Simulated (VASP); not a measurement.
## Which magnetic order does Cr2CdS4 take?

Wanted: the lowest of several collinear orders of Cr2CdS4. The start is a cell from a database of measured crystal structures.

Main program and level: VASP 6.6.1; PBE, DFT+U (Cr d 3.5 eV), spin-polarised, from parallel moments; plane waves and PAW (Cr_pv, Cd, S), in the first sound run; inputs show where later runs differ.

### Step 1. Starting point

Symmetry: Fd-3m, No. 227, cubic system. Conventional cell: a = 10.217 Å, b = 10.217 Å, c = 10.217 Å, α = 90.00°, β = 90.00°, γ = 90.00°. Nearest to Cr lie 6 S at 2.42 Å. Nearest to Cd lie 4 S at 2.47 Å. Nearest to S lie 3 Cr at 2.42 Å and 1 Cd at 2.47 Å. Farther neighbours and most contacts between anions are not listed.

Coordinates:

```
Cr Cd S
1.0
     0.00000    5.10870    5.10870
     5.10870    0.00000    5.10870
     5.10870    5.10870    0.00000
Cr Cd S
4 2 8
Direct
  0.62500 0.62500 0.62500
  0.12500 0.62500 0.62500
  0.62500 0.62500 0.12500
  0.62500 0.12500 0.62500
  0.00000 0.00000 0.00000
  0.25000 0.25000 0.25000
  0.38930 0.38930 0.38930
  0.41790 0.86070 0.86070
  0.38930 0.38930 0.83210
  0.86070 0.41790 0.86070
  0.83210 0.38930 0.38930
  0.86070 0.86070 0.86070
  0.38930 0.83210 0.38930
  0.86070 0.86070 0.41790
```

### Step 2. Magnetic order, start order ferro

Each run starts from other signs of the moments at the same geometry and cutoff; gentle mixing helps it keep them. Any wave vector in a name is a fraction of the reciprocal vectors of the first cell as typed.

Input file INCAR:

```
SYSTEM = Cr2CdS4
PREC = Normal
ENCUT = 350
EDIFF = 1E-06
NELM = 150
ISMEAR = -1
SIGMA = 0.1
LREAL = .FALSE.
ALGO = Normal
GGA = PE
NBANDS = 77
ISPIN = 2
MAGMOM = 3 3 3 3 0 0 0 0 0 0 0 0 0 0
LDAU = .TRUE.
LDAUTYPE = 2
LDAUL = 2 -1 -1
LDAUU = 3.5 0 0
LDAUJ = 0 0 0
LDAUPRINT = 1
LASPH = .TRUE.
LMAXMIX = 4
LORBIT = 11
LWAVE = .FALSE.
LCHARG = .TRUE.
KPAR = 4
AMIX = 0.2
BMIX = 1E-04
AMIX_MAG = 0.8
BMIX_MAG = 1E-04
```

Input file POSCAR:

```
Cr2CdS4
1.0
    0.0000000000      5.1087000000      5.1087000000
    5.1087000000      0.0000000000      5.1087000000
    5.1087000000      5.1087000000      0.0000000000
Cr Cd S
4 2 8
Direct
    0.6250000000      0.6250000000      0.6250000000
    0.1250000000      0.6250000000      0.6250000000
    0.6250000000      0.6250000000      0.1250000000
    0.6250000000      0.1250000000      0.6250000000
    0.0000000000      0.0000000000      0.0000000000
    0.2500000000      0.2500000000      0.2500000000
    0.3893000000      0.3893000000      0.3893000000
    0.4179000000      0.8607000000      0.8607000000
    0.3893000000      0.3893000000      0.8321000000
    0.8607000000      0.4179000000      0.8607000000
    0.8321000000      0.3893000000      0.3893000000
    0.8607000000      0.8607000000      0.8607000000
    0.3893000000      0.8321000000      0.3893000000
    0.8607000000      0.8607000000      0.4179000000
```

Input file KPOINTS:

```
Automatic mesh
0
Gamma
6 6 6
0 0 0
```

Potentials, in the order of the species: Cr_pv, Cd and S (PBE family, release 64).

The run is started by

```console
> mpirun -np 4 vasp_std
```

Then come: magnetic order, start order antiferro; magnetic order, start order ferri; summary.

What does the calculation give for the mean moment in the lowest run?

The lowest run started as ferro and holds 3.13 μB on average over the atoms that were given a moment; the next state, from ferri, lies 38.3 meV a magnetic atom higher. It ends with the signs ++++ and a net moment of 12.00 μB a cell: all moments parallel. The cell was not relaxed for each state; their pressures run from 5.0 to 5.1 GPa, which can move the order.

- lowest order: fm
- mean moment in the lowest run: 3.13 μB

Only these collinear orders were tried, and their comparison leaves spin-orbit coupling out.

Measured cost of this study's runs, whether or not they are used above (VASP, SCF, PBE+U, spin-polarised, Cr2CdS4, 14 atoms, k-mesh 6×6×6, cutoff 350 eV): 3 runs, 6.3 to 11 min each, on 4 MPI ranks of AMD EPYC 7R13 (Zen 3), shared host.

[Lines on the potential files, build, host, timing and source positions are cut from VASP's logs without a mark.]

[Logs are printed without paths, hosts, clocks, repeated set-up lines and the standing remarks that a program may print on its own settings, such as how far it seeks lower states.]

[Hosts, paths, dates, database ids (printed as entryN), source tags and the programs' standing remarks are cut or masked in the printed files.]

[Runs that stopped without an error message from VASP are left out.]

[In band tables of VASP the shares of atoms and orbitals are scaled to a sum of 1 inside the atoms' spheres.]
